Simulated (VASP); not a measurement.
# NbTe4 (P4/mcc) in VASP: single point with PBEsol

Aim: the single point of NbTe4 with PBEsol.

Everything below comes from runs of VASP 6.6.1. Logs are shortened: lines on timing, memory, paths and dates and some standing lists are left out, and cuts for length are marked.

## Step 1: The cell of the first run

It takes space group P4/mcc (No. 124, tetragonal). The conventional cell has a = 6.494 Å, b = 6.494 Å, c = 6.778 Å, α = 90.00°, β = 90.00°, γ = 90.00°. Nb (site symmetry 422) has 8 Te at 2.87 Å and 2 Nb at 3.39 Å within 3.8 Å. Te (site symmetry m) has 2 Nb at 2.87 Å and 9 Te at 2.95 to 3.88 Å within 3.9 Å.

## Step 2: Single point, PBEsol

The input, INCAR:

```
SYSTEM = NbTe4
PREC     = Accurate       ! precision mode
ENCUT    = 520            ! plane-wave cutoff, eV
EDIFF    = 1E-6           ! SCF threshold, eV
ISMEAR   = -1             ! smearing method
SIGMA    = 0.05           ! smearing width, eV
LREAL    = .FALSE.        ! projectors in reciprocal space
LASPH    = .TRUE.         ! aspherical terms in the spheres
NELM     = 100            ! most SCF steps
ALGO     = Normal         ! electronic algorithm
ISIF     = 2              ! what is computed and relaxed
LWAVE    = .FALSE.        ! write WAVECAR
LCHARG   = .FALSE.        ! write CHGCAR
GGA      = PS             ! functional
NBANDS   = 48             ! bands
```

The input, KPOINTS:

```
regular mesh
0
G
  6 6 6
  0 0 0
```

The input, POSCAR:

```
NbTe4
1.0
    6.4937179881      0.0000000000      0.0000000000
    0.0000000000      6.4937179881      0.0000000000
    0.0000000000      0.0000000000      6.7776452202
Nb Te
2 8
Direct
    0.0000000000      0.0000000000      0.2500000000
    0.0000000000      0.0000000000      0.7500000000
    0.3255321800      0.8551395060      0.5000000000
    0.1448604940      0.6744678200      0.0000000000
    0.8551395060      0.3255321800      0.0000000000
    0.3255321800      0.1448604940      0.0000000000
    0.8551395060      0.6744678200      0.5000000000
    0.6744678200      0.1448604940      0.5000000000
    0.1448604940      0.3255321800      0.5000000000
    0.6744678200      0.8551395060      0.0000000000
```

Potentials or basis: VASP PAW PBE potentials, release 64 (Nb_sv, Te).

On the command line:

```sh
> cat potpaw_PBE.64/Nb_sv/POTCAR potpaw_PBE.64/Te/POTCAR > POTCAR
> mpirun -np 1 vasp_std > vasp.out
```

OUTCAR:

```text
SYSTEM = NbTe4
   PREC = Accurate
   ENCUT = 520
   EDIFF = 1E-6
   ISMEAR = -1
   LREAL = .FALSE.
   LASPH = .TRUE.
   NELM = 100
   ISIF = 2
   GGA = PS

 ion  position               nearest neighbor table
   1  0.000  0.000  0.250-   3 2.87   4 2.87   5 2.87   6 2.87   7 2.87   8 2.87   9 2.87  10 2.87

   2  0.000  0.000  0.750-   3 2.87   4 2.87   5 2.87   6 2.87   7 2.87   8 2.87   9 2.87  10 2.87

   3  0.326  0.855  0.500-   1 2.87   2 2.87   8 2.95   7 3.27   9 3.27   7 3.63   9 3.63
   4  0.145  0.674  0.000-   1 2.87   2 2.87   5 2.95   6 3.27  10 3.27  10 3.63   6 3.63
   5  0.855  0.326  0.000-   1 2.87   2 2.87   4 2.95   6 3.27  10 3.27  10 3.63   6 3.63
   6  0.326  0.145  0.000-   1 2.87   2 2.87  10 2.95   5 3.27   4 3.27   4 3.63   5 3.63
   7  0.855  0.674  0.500-   1 2.87   2 2.87   9 2.95   8 3.27   3 3.27   8 3.63   3 3.63
   8  0.674  0.145  0.500-   1 2.87   2 2.87   3 2.95   7 3.27   9 3.27   7 3.63   9 3.63
   9  0.145  0.326  0.500-   1 2.87   2 2.87   7 2.95   3 3.27   8 3.27   3 3.63   8 3.63
  10  0.674  0.855  0.000-   1 2.87   2 2.87   6 2.95   5 3.27   4 3.27   5 3.63   4 3.63

  LATTYP: Found a simple tetragonal cell.
 ALAT       =     6.4937179881
 C/A-ratio  =     1.0437233697

  Lattice vectors:

 A1 = (   6.4937179881,   0.0000000000,   0.0000000000)
 A2 = (   0.0000000000,   6.4937179881,   0.0000000000)
 A3 = (   0.0000000000,   0.0000000000,   6.7776452202)

Analysis of symmetry for initial positions (statically):
=====================================================================
 Subroutine PRICEL returns:
 Original cell was already a primitive cell.

 Routine SETGRP: Setting up the symmetry group for a
 simple tetragonal supercell.

 Subroutine GETGRP returns: Found 16 space group operations
 (whereof  8 operations were pure point group operations)
 out of a pool of 16 trial point group operations.

The static configuration has the point symmetry C_4h.
 The point group associated with its full space group is D_4h.

Analysis of symmetry for dynamics (positions and initial velocities):
=====================================================================
 Subroutine PRICEL returns:
 Original cell was already a primitive cell.

 Routine SETGRP: Setting up the symmetry group for a
 simple tetragonal supercell.

 Subroutine GETGRP returns: Found 16 space group operations
 (whereof  8 operations were pure point group operations)
 out of a pool of 16 trial point group operations.

The dynamic configuration has the point symmetry C_4h.
 The point group associated with its full space group is D_4h.

 Subroutine INISYM returns: Found 16 space group operations
 (whereof  8 operations are pure point group operations),
 and found     1 'primitive' translations

----------------------------------------------------------------------------------------

                                     Primitive cell

  volume of cell :     285.8023

  direct lattice vectors                    reciprocal lattice vectors
     6.493717988  0.000000000  0.000000000     0.153994984  0.000000000  0.000000000
     0.000000000  6.493717988  0.000000000     0.000000000  0.153994984  0.000000000
     0.000000000  0.000000000  6.777645220     0.000000000  0.000000000  0.147543869

  length of vectors
     6.493717988  6.493717988  6.777645220     0.153994984  0.153994984  0.147543869

  position of ions in fractional coordinates (direct lattice)
     0.000000000  0.000000000  0.250000000
     0.000000000  0.000000000  0.750000000
     0.325532180  0.855139506  0.500000000
     0.144860494  0.674467820  0.000000000
     0.855139506  0.325532180  0.000000000
     0.325532180  0.144860494  0.000000000
     0.855139506  0.674467820  0.500000000
     0.674467820  0.144860494  0.500000000
     0.144860494  0.325532180  0.500000000
     0.674467820  0.855139506  0.000000000

  ion indices of the primitive-cell ions
   primitive index   ion index
                 1           1
                 2           2
                 3           3
                 4           4
                 5           5
                 6           6
                 7           7
                 8           8
                 9           9
                10          10

----------------------------------------------------------------------------------------

 KPOINTS: regular mesh

Automatic generation of k-mesh.
 Grid dimensions read from file:
 generate k-points for:    6    6    6

 Generating k-lattice:

  Cartesian coordinates                     Fractional coordinates (reciprocal lattice)
     0.025665831  0.000000000  0.000000000     0.166666667  0.000000000  0.000000000
     0.000000000  0.025665831  0.000000000     0.000000000  0.166666667  0.000000000
     0.000000000  0.000000000  0.024590645     0.000000000  0.000000000  0.166666667

  Length of vectors
     0.025665831  0.025665831  0.024590645

  Shift w.r.t. Gamma in fractional coordinates (k-lattice)
     0.000000000  0.000000000  0.000000000

 Subroutine IBZKPT returns following result:
 ===========================================

 Found     40 irreducible k-points:

 Following reciprocal coordinates:
            Coordinates               Weight
  0.000000  0.000000  0.000000      1.000000
  0.166667  0.000000  0.000000      4.000000
  0.333333  0.000000  0.000000      4.000000
  0.500000  0.000000  0.000000      2.000000
  0.166667  0.166667  0.000000      4.000000
  0.333333  0.166667  0.000000      8.000000
[... 16 lines left out ...]
  0.333333  0.000000  0.333333      8.000000
  0.500000  0.000000  0.333333      4.000000
 [... further k-points ...]
   k-points           NKPTS =     40   k-points in BZ     NKDIM =     40   number of bands    NBANDS=     48
   number of dos      NEDOS =    301   number of ions     NIONS =     10
   total plane-waves  NPLWV = 115200
   dimension x,y,z NGX =    48 NGY =   48 NGZ =   50
   dimension x,y,z NGXF=    96 NGYF=   96 NGZF=  100
   ions per type =               2   8
   NGX,Y,Z   is equivalent  to a cutoff of  12.29, 12.29, 12.26 a.u.
   NGXF,Y,Z  is equivalent  to a cutoff of  24.58, 24.58, 24.53 a.u.
 SYSTEM =  NbTe4
   PREC   = accura    normal or accurate (medium, high low for compatibility)
   ISTART =      0    job   : 0-new  1-cont  2-samecut
   ICHARG =      2    charge: 1-file 2-atom 10-const
   ISPIN  =      1    spin polarized calculation?
   LNONCOLLINEAR =      F non collinear calculations
   LSORBIT =      F    spin-orbit coupling
   LASPH  =      T    aspherical Exc in radial PAW
   ENCUT  =  520.0 eV  38.22 Ry    6.18 a.u.  12.07 12.07 12.60*2*pi/ulx,y,z
   NELM   =    100;   NELMIN=  2; NELMDL= -5     # of ELM steps
   EDIFF  = 0.1E-05   stopping-criterion for ELM
   LREAL  =      F    real-space projection
   EDIFFG = 0.1E-04   stopping-criterion for IOM
   NSW    =      0    number of steps for IOM
   IBRION =     -1    ionic relax: 0-MD 1-quasi-New 2-CG
   NFREE  =      0    steps in history (QN), initial steepest desc. (CG)
   ISIF   =      2    stress and relaxation
   ISYM   =      2    0-nonsym 1-usesym 2-fastsym
   POTIM  = 0.5000    time-step for ionic-motion
   TEBEG  =    0.0;   TEEND  =   0.0 temperature during run
   PSTRESS=    0.0 pullay stress
   NELECT =      74.0000    total number of electrons
   NUPDOWN=      -1.0000    fix difference up-down
   EMIN   =  10.00;   EMAX   =-10.00  energy-range for DOS
   EFERMI =   0.00;   METHOD = LEGACY
   ISMEAR =    -1;   SIGMA  =   0.05  broadening in eV -4-tet -1-fermi 0-gaus
   EFERMI_NEDOS =   21; number of points for ismear=-14 and -15
   IALGO  =     38    algorithm
   IMIX   =      4    mixing-type and parameters
     AMIX     =   0.40;   BMIX     =  1.00
     AMIX_MAG =   1.60;   BMIX_MAG =  1.00
  volume/ion in A,a.u.               =      28.58       192.87
  Fermi-wavevector in a.u.,A,eV,Ry     =   1.043430  1.971798 14.813304  1.088747
  Thomas-Fermi vector in A             =   2.178139
   LORBIT       =      0    0 simple, 1 ext, 2 COOP (PROOUT), +10 PAW based schemes
   GGA     = PS    functional components
   LHFCALC =     F    Hartree Fock is set to
   AEXX    =    0.0000 exact exchange contribution
   IVDW    =     0    specifies the selected vdW correction
   LEPSILON=     F    determine dielectric tensor
   LRPA    =     F    only Hartree local field effects (RPA)
 non-spin polarized calculation
  energy-cutoff  :      520.00
  volume of cell :      285.80
 maximum number of plane-waves:      7744
   NGX = 25   NGY = 25   NGZ = 25

 number of electron      74.0000000 magnetization

 Free energy of the ion-electron system (eV)
  ---------------------------------------------------
  ext. energy  EPLUGINS =         0.00000000
  ---------------------------------------------------
  free energy    TOTEN  =       -53.54496053 eV

  energy without entropy =      -53.52007145  energy(sigma->0) =      -53.53251599

 E-fermi :   7.5026     XC(G=0):  -9.8989

 val. band max:        7.4911977297   @ k =   0.5000   0.5000   0.3333
 cond. band min:       7.5147383826   @ k =   0.3333   0.1667   0.0000
 fundamental gap:      0.0235406529
 Fermi energy:         7.5025574569

 k-point     1 :       0.0000    0.0000    0.0000
  band No.  band energies     occupation
      1     -47.9006      2.00000
      2     -47.8860      2.00000
      3     -24.1685      2.00000
      4     -24.0158      2.00000
      5     -24.0158      2.00000
      6     -23.9838      2.00000
[... 40 lines left out ...]
     47       9.9327      0.00000
     48      10.6816      0.00000

 k-point     2 :       0.1667    0.0000    0.0000
  band No.  band energies     occupation
      1     -47.9006      2.00000
      2     -47.8860      2.00000
      3     -24.1685      2.00000
      4     -24.0159      2.00000
      5     -24.0158      2.00000
      6     -23.9838      2.00000
[... 1114 lines left out ...]
 k-point    24 :       0.5000    0.0000    0.3333
  band No.  band energies     occupation
      1     -47.8970      2.00000
      2     -47.8896      2.00000
      3     -24.1144      2.00000
      4     -24.0080      2.00000
      5     -24.0079      2.00000
      6     -24.0046      2.00000
[... 40 lines left out ...]
     47       9.6444      0.00000
     48       9.9741      0.00000

 [... further k-points ...]

------------------------ aborting loop because EDIFF is reached ----------------------------------------

  FORCE on cell =-STRESS in cart. coord.  units (eV):
  Direction    XX          YY          ZZ          XY          YZ          ZX
  --------------------------------------------------------------------------------------
  -------------------------------------------------------------------------------------
  Total        0.0535150      0.0535150     -0.0336680      0.0000000     -0.0000000      0.0000000
  in kB        0.2999995      0.2999995     -0.1887394      0.0000000     -0.0000000      0.0000000
  external PRESSURE =       0.1370865 kB  Pullay stress =       0.0000000 kB

 VOLUME and BASIS-vectors are now :
 -----------------------------------------------------------------------------
  energy-cutoff  :      520.00
  volume of cell :      285.80
      direct lattice vectors                 reciprocal lattice vectors
     6.493717988  0.000000000  0.000000000     0.153994984  0.000000000  0.000000000
     0.000000000  6.493717988  0.000000000     0.000000000  0.153994984  0.000000000
     0.000000000  0.000000000  6.777645220     0.000000000  0.000000000  0.147543869

 POSITION                                       TOTAL-FORCE (eV/Angst)
 -----------------------------------------------------------------------------------
      0.00000      0.00000      1.69441        -0.000000      0.000000      0.000000
      0.00000      0.00000      5.08323        -0.000000     -0.000000      0.000000
      2.11391      5.55303      3.38882        -0.007718     -0.011020     -0.000000
      0.94068      4.37980      0.00000         0.011020      0.007718     -0.000000
      5.55303      2.11391      0.00000        -0.011020     -0.007718     -0.000000
      2.11391      0.94068      0.00000        -0.007718      0.011020     -0.000000
      5.55303      4.37980      3.38882        -0.011020      0.007718      0.000000
      4.37980      0.94068      3.38882         0.007718      0.011020      0.000000
      0.94068      2.11391      3.38882         0.011020     -0.007718     -0.000000
      4.37980      5.55303      0.00000         0.007718     -0.011020      0.000000
 -----------------------------------------------------------------------------------
    total drift:                                0.000000      0.000000      0.000000

  FREE ENERGIE OF THE ION-ELECTRON SYSTEM (eV)
  ---------------------------------------------------
  free  energy   TOTEN  =       -53.5449605299 eV

  energy  without entropy=      -53.5200714511  energy(sigma->0) =      -53.53251599
```

Wall time 13 min (1 thread of Intel Xeon Platinum 8259CL at 2.50GHz (Skylake/Cascade Lake), shared host); peak memory 0.59 GiB.

Results:

| Quantity | Value |
| --- | --- |
| Free energy | -53.5450 eV |
| Pressure | 0.0 GPa |
| Largest force | 0.013 eV/Å |
| Band gap on the k mesh | zero (bands 37 and 38 overlap by 0.57 eV) |

Forces in eV/Å, atoms in the order of the input:
```
Nb   0.000  0.000  0.000
Nb   0.000  0.000  0.000
Te  -0.008 -0.011  0.000
Te   0.011  0.008  0.000
Te  -0.011 -0.008  0.000
Te  -0.008  0.011  0.000
Te  -0.011  0.008  0.000
Te   0.008  0.011  0.000
Te   0.011 -0.008  0.000
Te   0.008 -0.011  0.000
```

Levels at points of the mesh, in eV from the Fermi level:
| k point | band 34 | band 35 | band 36 | band 37 | band 38 | band 39 | band 40 | band 41 |
| --- | --- | --- | --- | --- | --- | --- | --- | --- |
| (0.00, 0.00, 0.00) | -1.47 | -1.37 | -0.55 | -0.07 | 0.85 | 0.85 | 1.24 | 1.43 |
| (0.50, 0.00, 0.00) | -1.32 | -1.31 | -1.07 | -0.28 | 0.56 | 0.60 | 0.90 | 0.99 |
| (0.50, 0.50, 0.00) | -1.82 | -1.70 | -1.70 | -1.14 | 0.03 | 0.93 | 1.12 | 1.55 |
| (0.00, 0.00, 0.50) | -2.17 | -0.92 | -0.92 | 0.23 | 0.23 | 1.13 | 1.13 | 1.34 |
| (0.50, 0.00, 0.50) | -1.57 | -0.89 | -0.89 | 0.36 | 0.36 | 0.53 | 0.53 | 0.56 |
| (0.50, 0.50, 0.50) | -1.80 | -1.80 | -1.80 | -0.18 | -0.18 | 0.67 | 0.67 | 0.88 |

Caveat: the PAW data sets were made with another functional, which shifts forces and pressure a little; spin-orbit coupling is left out, which moves the levels of the heavy elements.

The gap in the log of VASP goes by the Fermi energy; the results here count the filled bands.